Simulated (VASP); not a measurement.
# MgSc in VASP: notebook

Runs on MgSc. Level: r2SCAN. Tasks: single point, molecular dynamics.

Everything below comes from runs of VASP 6.6.1. Logs are shortened: lines on timing, memory, paths and dates and some standing lists are left out, and cuts for length are marked.

## (1) The cell of the first run

The typed cell holds 8 atoms: a = 7.193 Å, b = 7.193 Å, c = 3.596 Å, α = 90.00°, β = 90.00°, γ = 90.00°.

## (2) Single point, r2SCAN

POSCAR reads:

```
MgSc
1.0
    7.1929024800      0.0000000000      0.0000000000
    0.0000000000      7.1929024800      0.0000000000
    0.0000000000      0.0000000000      3.5964512400
Mg Sc
4 4
Direct
   -0.0024661811      0.0052365509     -0.0051942870
    0.0011126246      0.4990251168     -0.0013571712
    0.5011941994      0.0037279805      0.0021640777
    0.5010372391      0.5005404995      0.0016427305
    0.2498225167      0.2473378452      0.5000749016
    0.2499244227      0.7496627425      0.5006262785
    0.7486094821      0.2497790016      0.5018555458
    0.7511689495      0.7486087869      0.4989271035
```

INCAR.step1 reads:

```
PREC = Accurate
ENCUT = 580
ISMEAR = 1
SIGMA = 0.1
LREAL = False
LASPH = True
NELM = 120
NBANDS = 36
GGA = PE
ALGO = Normal
EDIFF = 1E-5
LWAVE = True
LCHARG = False
GGA_COMPAT = False
```

INCAR.step2 reads:

```
PREC = Accurate
ENCUT = 580
EDIFF = 1E-6
ISMEAR = 1
SIGMA = 0.1
LREAL = False
LASPH = True
NELM = 120
ALGO = Normal
ISIF = 2
LWAVE = False
LCHARG = False
METAGGA = R2SCAN
LMIXTAU = True
NBANDS = 36
ISTART = 1
GGA_COMPAT = False
```

KPOINTS reads:

```
Automatic mesh
0
Gamma
  1 1 2
```

Potentials or basis: VASP PAW PBE potentials, release 64 (Mg, Sc_sv).

On the command line:

```
$ cat potpaw_PBE.64/Mg/POTCAR potpaw_PBE.64/Sc_sv/POTCAR > POTCAR
$ cp INCAR.step1 INCAR
$ mpirun -np 1 vasp_std > vasp.out
$ cp INCAR.step2 INCAR
$ mpirun -np 1 vasp_std > vasp.out
```

OUTCAR:

```text
PREC = Accurate
   ENCUT = 580
   EDIFF = 1E-6
   ISMEAR = 1
   LREAL = False
   LASPH = True
   NELM = 120
   ISIF = 2
   METAGGA = R2SCAN
   ISTART = 1

 ion  position               nearest neighbor table
   1  0.998  0.005  0.995-   7 3.07   5 3.08   7 3.10   5 3.10   8 3.12   6 3.14   8 3.14   6 3.16
                             2 3.55   3 3.57   3 3.62   2 3.64
   2  0.001  0.499  0.999-   6 3.11   8 3.11   8 3.11   5 3.11   7 3.12   6 3.12   5 3.12   7 3.13
                             1 3.55   4 3.60   4 3.60   1 3.64
   3  0.501  0.004  0.002-   7 3.09   7 3.09   5 3.09   5 3.10   8 3.13   6 3.13   6 3.14   8 3.14
                             1 3.57   4 3.57   4 3.62   1 3.62
   4  0.501  0.501  0.002-   8 3.10   7 3.11   7 3.11   8 3.11   6 3.11   6 3.12   5 3.13   5 3.14
                             3 3.57   2 3.60   2 3.60   3 3.62
   5  0.250  0.247  0.500-   1 3.08   3 3.09   3 3.10   1 3.10   2 3.11   2 3.12   4 3.13   4 3.14

   6  0.250  0.750  0.501-   2 3.11   4 3.11   2 3.12   4 3.12   3 3.13   1 3.14   3 3.14   1 3.16

   7  0.749  0.250  0.502-   1 3.07   3 3.09   3 3.09   1 3.10   4 3.11   4 3.11   2 3.12   2 3.13

   8  0.751  0.749  0.499-   4 3.10   2 3.11   4 3.11   2 3.11   1 3.12   3 3.13   1 3.14   3 3.14

  LATTYP: Found a simple tetragonal cell.
 ALAT       =     7.1929024800
 C/A-ratio  =     0.5000000000

  Lattice vectors:

 A1 = (   7.1929024800,   0.0000000000,   0.0000000000)
 A2 = (   0.0000000000,   7.1929024800,   0.0000000000)
 A3 = (   0.0000000000,   0.0000000000,   3.5964512400)

Analysis of symmetry for initial positions (statically):
=====================================================================
 Subroutine PRICEL returns:
 Original cell was already a primitive cell.

 Routine SETGRP: Setting up the symmetry group for a
 simple tetragonal supercell.

 Subroutine GETGRP returns: Found  1 space group operations
 (whereof  1 operations were pure point group operations)
 out of a pool of 16 trial point group operations.

The static configuration has the point symmetry C_1 .

Analysis of symmetry for dynamics (positions and initial velocities):
=====================================================================
 Subroutine PRICEL returns:
 Original cell was already a primitive cell.

 Routine SETGRP: Setting up the symmetry group for a
 simple tetragonal supercell.

 Subroutine GETGRP returns: Found  1 space group operations
 (whereof  1 operations were pure point group operations)
 out of a pool of 16 trial point group operations.

The dynamic configuration has the point symmetry C_1 .

 Subroutine INISYM returns: Found  1 space group operations
 (whereof  1 operations are pure point group operations),
 and found     1 'primitive' translations

----------------------------------------------------------------------------------------

                                     Primitive cell

  volume of cell :     186.0726

  direct lattice vectors                    reciprocal lattice vectors
     7.192902480  0.000000000  0.000000000     0.139025936  0.000000000  0.000000000
     0.000000000  7.192902480  0.000000000     0.000000000  0.139025936  0.000000000
     0.000000000  0.000000000  3.596451240     0.000000000  0.000000000  0.278051872

  length of vectors
     7.192902480  7.192902480  3.596451240     0.139025936  0.139025936  0.278051872

  position of ions in fractional coordinates (direct lattice)
     0.997533819  0.005236551  0.994805713
     0.001112625  0.499025117  0.998642829
     0.501194199  0.003727981  0.002164078
     0.501037239  0.500540499  0.001642731
     0.249822517  0.247337845  0.500074902
     0.249924423  0.749662742  0.500626279
     0.748609482  0.249779002  0.501855546
     0.751168949  0.748608787  0.498927104

  ion indices of the primitive-cell ions
   primitive index   ion index
                 1           1
                 2           2
                 3           3
                 4           4
                 5           5
                 6           6
                 7           7
                 8           8

----------------------------------------------------------------------------------------

 KPOINTS: Automatic mesh

Automatic generation of k-mesh.
 Grid dimensions read from file:
 generate k-points for:    1    1    2

 Generating k-lattice:

  Cartesian coordinates                     Fractional coordinates (reciprocal lattice)
     0.139025936  0.000000000  0.000000000     1.000000000  0.000000000  0.000000000
     0.000000000  0.139025936  0.000000000     0.000000000  1.000000000  0.000000000
     0.000000000  0.000000000  0.139025936     0.000000000  0.000000000  0.500000000

  Length of vectors
     0.139025936  0.139025936  0.139025936

  Shift w.r.t. Gamma in fractional coordinates (k-lattice)
     0.000000000  0.000000000  0.000000000

 Subroutine IBZKPT returns following result:
 ===========================================

 Found      2 irreducible k-points:

 Following reciprocal coordinates:
            Coordinates               Weight
  0.000000  0.000000  0.000000      1.000000
  0.000000  0.000000  0.500000      1.000000
   k-points           NKPTS =      2   k-points in BZ     NKDIM =      2   number of bands    NBANDS=     36
   number of dos      NEDOS =    301   number of ions     NIONS =      8
   total plane-waves  NPLWV =  87808
   dimension x,y,z NGX =    56 NGY =   56 NGZ =   28
   dimension x,y,z NGXF=   112 NGYF=  112 NGZF=   56
   ions per type =               4   4
   NGX,Y,Z   is equivalent  to a cutoff of  12.94, 12.94, 12.94 a.u.
   NGXF,Y,Z  is equivalent  to a cutoff of  25.89, 25.89, 25.89 a.u.
 SYSTEM =  unknown system
   PREC   = accura    normal or accurate (medium, high low for compatibility)
   ISTART =      1    job   : 0-new  1-cont  2-samecut
   ICHARG =      0    charge: 1-file 2-atom 10-const
   ISPIN  =      1    spin polarized calculation?
   LNONCOLLINEAR =      F non collinear calculations
   LSORBIT =      F    spin-orbit coupling
   LASPH  =      T    aspherical Exc in radial PAW
   ENCUT  =  580.0 eV  42.63 Ry    6.53 a.u.  14.12 14.12  7.06*2*pi/ulx,y,z
   NELM   =    120;   NELMIN=  2; NELMDL=  0     # of ELM steps
   EDIFF  = 0.1E-05   stopping-criterion for ELM
   LREAL  =      F    real-space projection
[... 7 lines left out ...]
   TEBEG  =    0.0;   TEEND  =   0.0 temperature during run
   PSTRESS=    0.0 pullay stress
   NELECT =      52.0000    total number of electrons
   NUPDOWN=      -1.0000    fix difference up-down
   EMIN   =  10.00;   EMAX   =-10.00  energy-range for DOS
   EFERMI =   0.00;   METHOD = LEGACY
   ISMEAR =     1;   SIGMA  =   0.10  broadening in eV -4-tet -1-fermi 0-gaus
   EFERMI_NEDOS =   21; number of points for ismear=-14 and -15
   IALGO  =     38    algorithm
   IMIX   =      4    mixing-type and parameters
     AMIX     =   0.40;   BMIX     =  1.00
     AMIX_MAG =   1.60;   BMIX_MAG =  1.00
  volume/ion in A,a.u.               =      23.26       156.96
  Fermi-wavevector in a.u.,A,eV,Ry     =   1.070324  2.022618 15.586734  1.145593
  Thomas-Fermi vector in A             =   2.206030
   LORBIT       =      0    0 simple, 1 ext, 2 COOP (PROOUT), +10 PAW based schemes
   METAGGA = R2SCAN    functional components
   LHFCALC =     F    Hartree Fock is set to
   AEXX    =    0.0000 exact exchange contribution
   IVDW    =     0    specifies the selected vdW correction
   LEPSILON=     F    determine dielectric tensor
   LRPA    =     F    only Hartree local field effects (RPA)
 non-spin polarized calculation
 Methfessel and Paxton  Order N= 1 SIGMA  =   0.10
  energy-cutoff  :      580.00
  volume of cell :      186.07
 maximum number of plane-waves:      5918
   NGX = 29   NGY = 29   NGZ = 15

 number of electron      51.9999989 magnetization

 Free energy of the ion-electron system (eV)
  ---------------------------------------------------
  ext. energy  EPLUGINS =         0.00000000
  ---------------------------------------------------
  free energy    TOTEN  =       -62.31993292 eV

  energy without entropy =      -62.23961101  energy(sigma->0) =      -62.29315895

 E-fermi :   2.6885     XC(G=0):  -9.9720

 val. band max:        2.6654684271   @ k =   0.0000   0.0000   0.5000
 cond. band min:       2.9281310899   @ k =   0.0000   0.0000   0.0000
 fundamental gap:      0.2626626627
 Fermi energy:         2.6884689768

 k-point     1 :       0.0000    0.0000    0.0000
  band No.  band energies     occupation
      1     -49.2405      2.00000
      2     -49.2269      2.00000
      3     -49.2060      2.00000
      4     -49.1920      2.00000
      5     -26.8952      2.00000
      6     -26.8899      2.00000
[... 28 lines left out ...]
     35       4.6669     -0.00000
     36       5.4780      0.00000

 k-point     2 :       0.0000    0.0000    0.5000
  band No.  band energies     occupation
      1     -49.2346      2.00000
      2     -49.2211      2.00000
      3     -49.2002      2.00000
      4     -49.1862      2.00000
      5     -26.8968      2.00000
      6     -26.8850      2.00000
[... 28 lines left out ...]
     35       4.6669     -0.00000
     36       4.6673     -0.00000

------------------------ aborting loop because EDIFF is reached ----------------------------------------

  FORCE on cell =-STRESS in cart. coord.  units (eV):
  Direction    XX          YY          ZZ          XY          YZ          ZX
  --------------------------------------------------------------------------------------
  -------------------------------------------------------------------------------------
  Total        1.2061944      1.0883030      1.1893907     -0.0068191      0.0127651     -0.0010240
  in kB       10.3859297      9.3708263     10.2412411     -0.0587160      0.1099137     -0.0088170
  external PRESSURE =       9.9993324 kB  Pullay stress =       0.0000000 kB

 VOLUME and BASIS-vectors are now :
 -----------------------------------------------------------------------------
  energy-cutoff  :      580.00
  volume of cell :      186.07
      direct lattice vectors                 reciprocal lattice vectors
     7.192902480  0.000000000  0.000000000     0.139025936  0.000000000  0.000000000
     0.000000000  7.192902480  0.000000000     0.000000000  0.139025936  0.000000000
     0.000000000  0.000000000  3.596451240     0.000000000  0.000000000  0.278051872

 POSITION                                       TOTAL-FORCE (eV/Angst)
 -----------------------------------------------------------------------------------
      7.17516      0.03767      3.57777         0.043562     -0.103585      0.087855
      0.00800      3.58944      3.59157         0.005688      0.035422      0.015487
      3.60504      0.02682      0.00778         0.007110     -0.117215     -0.045725
      3.60391      3.60034      0.00591        -0.071807      0.049278     -0.034506
      1.79695      1.77908      1.79849         0.019192      0.059406     -0.020489
      1.79768      5.39225      1.80048        -0.009476      0.024503      0.009520
      5.38468      1.79664      1.80490         0.021569      0.031967     -0.009513
      5.40308      5.38467      1.79437        -0.015837      0.020224     -0.002627
 -----------------------------------------------------------------------------------
    total drift:                               -0.000750     -0.005329      0.001202

  FREE ENERGIE OF THE ION-ELECTRON SYSTEM (eV)
  ---------------------------------------------------
  free  energy   TOTEN  =       -62.3199329248 eV

  energy  without entropy=      -62.2396110063  energy(sigma->0) =      -62.29315895
```

It took 96 s on 1 thread of Intel Xeon Platinum 8375C at 2.90GHz (Ice Lake), shared host; peak memory 0.3 GiB.

Results:

* Free energy: -62.3199 eV
* Pressure: 1.0 GPa
* Largest force: 0.143 eV/Å
* Band gap on the k mesh: zero (bands 26 and 27 overlap by 0.27 eV)

Forces in eV/Å, atoms in the order of the input:
```
Mg   0.044 -0.104  0.088
Mg   0.006  0.035  0.015
Mg   0.007 -0.117 -0.046
Mg  -0.072  0.049 -0.035
Sc   0.019  0.059 -0.020
Sc  -0.009  0.025  0.010
Sc   0.022  0.032 -0.010
Sc  -0.016  0.020 -0.003
```

Caveat: the k points lie up to 0.87 Å⁻¹ apart; the PAW data sets were made with another functional, which shifts forces and pressure a little.

## (3) Single point, r2SCAN

POSCAR reads:

```
MgSc
1.0
    7.1929024800      0.0000000000      0.0000000000
    0.0000000000      7.1929024800      0.0000000000
    0.0000000000      0.0000000000      3.5964512400
Mg Sc
4 4
Direct
   -0.0047801288      0.0101078807     -0.0097715769
    0.0022445737      0.4981726097     -0.0026050680
    0.5024116495      0.0070440271      0.0040103422
    0.5018244040      0.5012505049      0.0030452241
    0.2496819615      0.2447901949      0.5000676723
    0.2498311363      0.7493712052      0.5012913786
    0.7472627378      0.2496192608      0.5036728928
    0.7523049305      0.7472581500      0.4978449256
```

INCAR.step1 reads:

```
PREC = Accurate
ENCUT = 580
ISMEAR = 1
SIGMA = 0.1
LREAL = F
LASPH = T
NELM = 120
NBANDS = 36
GGA = PE
ALGO = Normal
EDIFF = 1E-5
LWAVE = T
LCHARG = F
GGA_COMPAT = F
```

INCAR.step2 reads:

```
PREC = Accurate
ENCUT = 580
EDIFF = 1E-6
ISMEAR = 1
SIGMA = 0.1
LREAL = F
LASPH = T
NELM = 120
ALGO = Normal
ISIF = 2
LWAVE = F
LCHARG = F
METAGGA = R2SCAN
LMIXTAU = T
NBANDS = 36
ISTART = 1
GGA_COMPAT = F
```

KPOINTS reads:

```
regular mesh
0
Gamma
  1 1 2
```

Potentials or basis: VASP PAW PBE potentials, release 64 (Mg, Sc_sv).

On the command line:

```
$ cat potpaw_PBE.64/Mg/POTCAR potpaw_PBE.64/Sc_sv/POTCAR > POTCAR
$ cp INCAR.step1 INCAR
$ mpirun -np 1 vasp_std > vasp.out
$ cp INCAR.step2 INCAR
$ mpirun -np 1 vasp_std > vasp.out
```

OUTCAR:

```text
PREC = Accurate
   ENCUT = 580
   EDIFF = 1E-6
   ISMEAR = 1
   LREAL = F
   LASPH = T
   NELM = 120
   ISIF = 2
   METAGGA = R2SCAN
   ISTART = 1

 ion  position               nearest neighbor table
   1  0.995  0.010  0.990-   7 3.03   5 3.05   7 3.09   5 3.09   8 3.12   8 3.16   6 3.16   6 3.20
                             2 3.51   3 3.55   3 3.65
   2  0.002  0.498  0.997-   6 3.10   8 3.11   8 3.11   5 3.11   7 3.12   6 3.12   5 3.12   7 3.14
                             1 3.51   4 3.59   4 3.60
   3  0.502  0.007  0.004-   7 3.06   7 3.06   5 3.07   5 3.08   8 3.14   6 3.15   6 3.16   8 3.17
                             1 3.55   4 3.55   4 3.64   1 3.65
   4  0.502  0.501  0.003-   8 3.09   7 3.10   7 3.10   8 3.11   6 3.11   6 3.12   5 3.14   5 3.16
                             3 3.55   2 3.59   2 3.60   3 3.64
   5  0.250  0.245  0.500-   1 3.05   3 3.07   3 3.08   1 3.09   2 3.11   2 3.12   4 3.14   4 3.16

   6  0.250  0.749  0.501-   2 3.10   4 3.11   2 3.12   4 3.12   3 3.15   1 3.16   3 3.16   1 3.20

   7  0.747  0.250  0.504-   1 3.03   3 3.06   3 3.06   1 3.09   4 3.10   4 3.10   2 3.12   2 3.14

   8  0.752  0.747  0.498-   4 3.09   2 3.11   4 3.11   2 3.11   1 3.12   3 3.14   1 3.16   3 3.17

  LATTYP: Found a simple tetragonal cell.
 ALAT       =     7.1929024800
[... 220 lines left out ...]
      2     -49.2319      2.00000
      3     -49.1905      2.00000
      4     -49.1659      2.00000
      5     -26.9131      2.00000
      6     -26.8994      2.00000
[... 28 lines left out ...]
     35       4.6668     -0.00000
     36       4.6684     -0.00000

------------------------ aborting loop because EDIFF is reached ----------------------------------------

  FORCE on cell =-STRESS in cart. coord.  units (eV):
  Direction    XX          YY          ZZ          XY          YZ          ZX
  --------------------------------------------------------------------------------------
  -------------------------------------------------------------------------------------
  Total        1.3879035      0.9373781      1.3242652     -0.0301681      0.0465966     -0.0016485
  in kB       11.9505346      8.0712880     11.4025775     -0.2597623      0.4012196     -0.0141947
  external PRESSURE =      10.4748000 kB  Pullay stress =       0.0000000 kB

 VOLUME and BASIS-vectors are now :
 -----------------------------------------------------------------------------
  energy-cutoff  :      580.00
  volume of cell :      186.07
      direct lattice vectors                 reciprocal lattice vectors
     7.192902480  0.000000000  0.000000000     0.139025936  0.000000000  0.000000000
     0.000000000  7.192902480  0.000000000     0.000000000  0.139025936  0.000000000
     0.000000000  0.000000000  3.596451240     0.000000000  0.000000000  0.278051872

 POSITION                                       TOTAL-FORCE (eV/Angst)
 -----------------------------------------------------------------------------------
      7.15852      0.07271      3.56131         0.077841     -0.201322      0.167861
      0.01614      3.58331      3.58708         0.011856      0.061087      0.028845
      3.61380      0.05067      0.01442         0.011603     -0.227614     -0.083578
      3.60957      3.60545      0.01095        -0.134373      0.088129     -0.063981
      1.79594      1.76075      1.79847         0.037431      0.121898     -0.042459
      1.79701      5.39015      1.80287        -0.014531      0.043414      0.019275
      5.37499      1.79549      1.81143         0.039378      0.072353     -0.022303
      5.41126      5.37496      1.79048        -0.029204      0.042054     -0.003661
 -----------------------------------------------------------------------------------
    total drift:                               -0.000800     -0.005811      0.002693

  FREE ENERGIE OF THE ION-ELECTRON SYSTEM (eV)
  ---------------------------------------------------
  free  energy   TOTEN  =       -62.3035567527 eV

  energy  without entropy=      -62.2298313518  energy(sigma->0) =      -62.27898162
```

OUTCAR.step1:

```text
PREC = Accurate
   ENCUT = 580
   ISMEAR = 1
   LREAL = F
[... 305 lines left out ...]
      1.79594      1.76075      1.79847         0.050315      0.159897     -0.019775
      1.79701      5.39015      1.80287        -0.015075      0.118092     -0.020189
      5.37499      1.79549      1.81143         0.039530      0.138917     -0.063672
      5.41126      5.37496      1.79048        -0.015822      0.094086      0.015653
 -----------------------------------------------------------------------------------
    total drift:                               -0.001812     -0.005297      0.001644

  FREE ENERGIE OF THE ION-ELECTRON SYSTEM (eV)
  ---------------------------------------------------
  free  energy   TOTEN  =       -31.0844129395 eV

  energy  without entropy=      -31.0170908684  energy(sigma->0) =      -31.06197225
```

Run time: 90 s. Hardware: 1 thread of Intel Xeon Platinum 8375C at 2.90GHz (Ice Lake), shared host; peak memory 0.3 GiB.

Results:

* Free energy: -62.3036 eV
* Pressure: 1.0 GPa
* Largest force: 0.273 eV/Å
* Band gap on the k mesh: zero (bands 26 and 27 overlap by 0.27 eV)

Forces in eV/Å, atoms in the order of the input:
```
Mg   0.078 -0.201  0.168
Mg   0.012  0.061  0.029
Mg   0.012 -0.228 -0.084
Mg  -0.134  0.088 -0.064
Sc   0.037  0.122 -0.042
Sc  -0.015  0.043  0.019
Sc   0.039  0.072 -0.022
Sc  -0.029  0.042 -0.004
```

Stress tensor (GPa, compression positive):
```
 1.20 -0.03  0.00
-0.03  0.81  0.04
 0.00  0.04  1.14
```

Caveat: the k points lie up to 0.87 Å⁻¹ apart; the PAW data sets were made with another functional, which shifts forces and pressure a little.

(Part 1 of 2 ends here.)
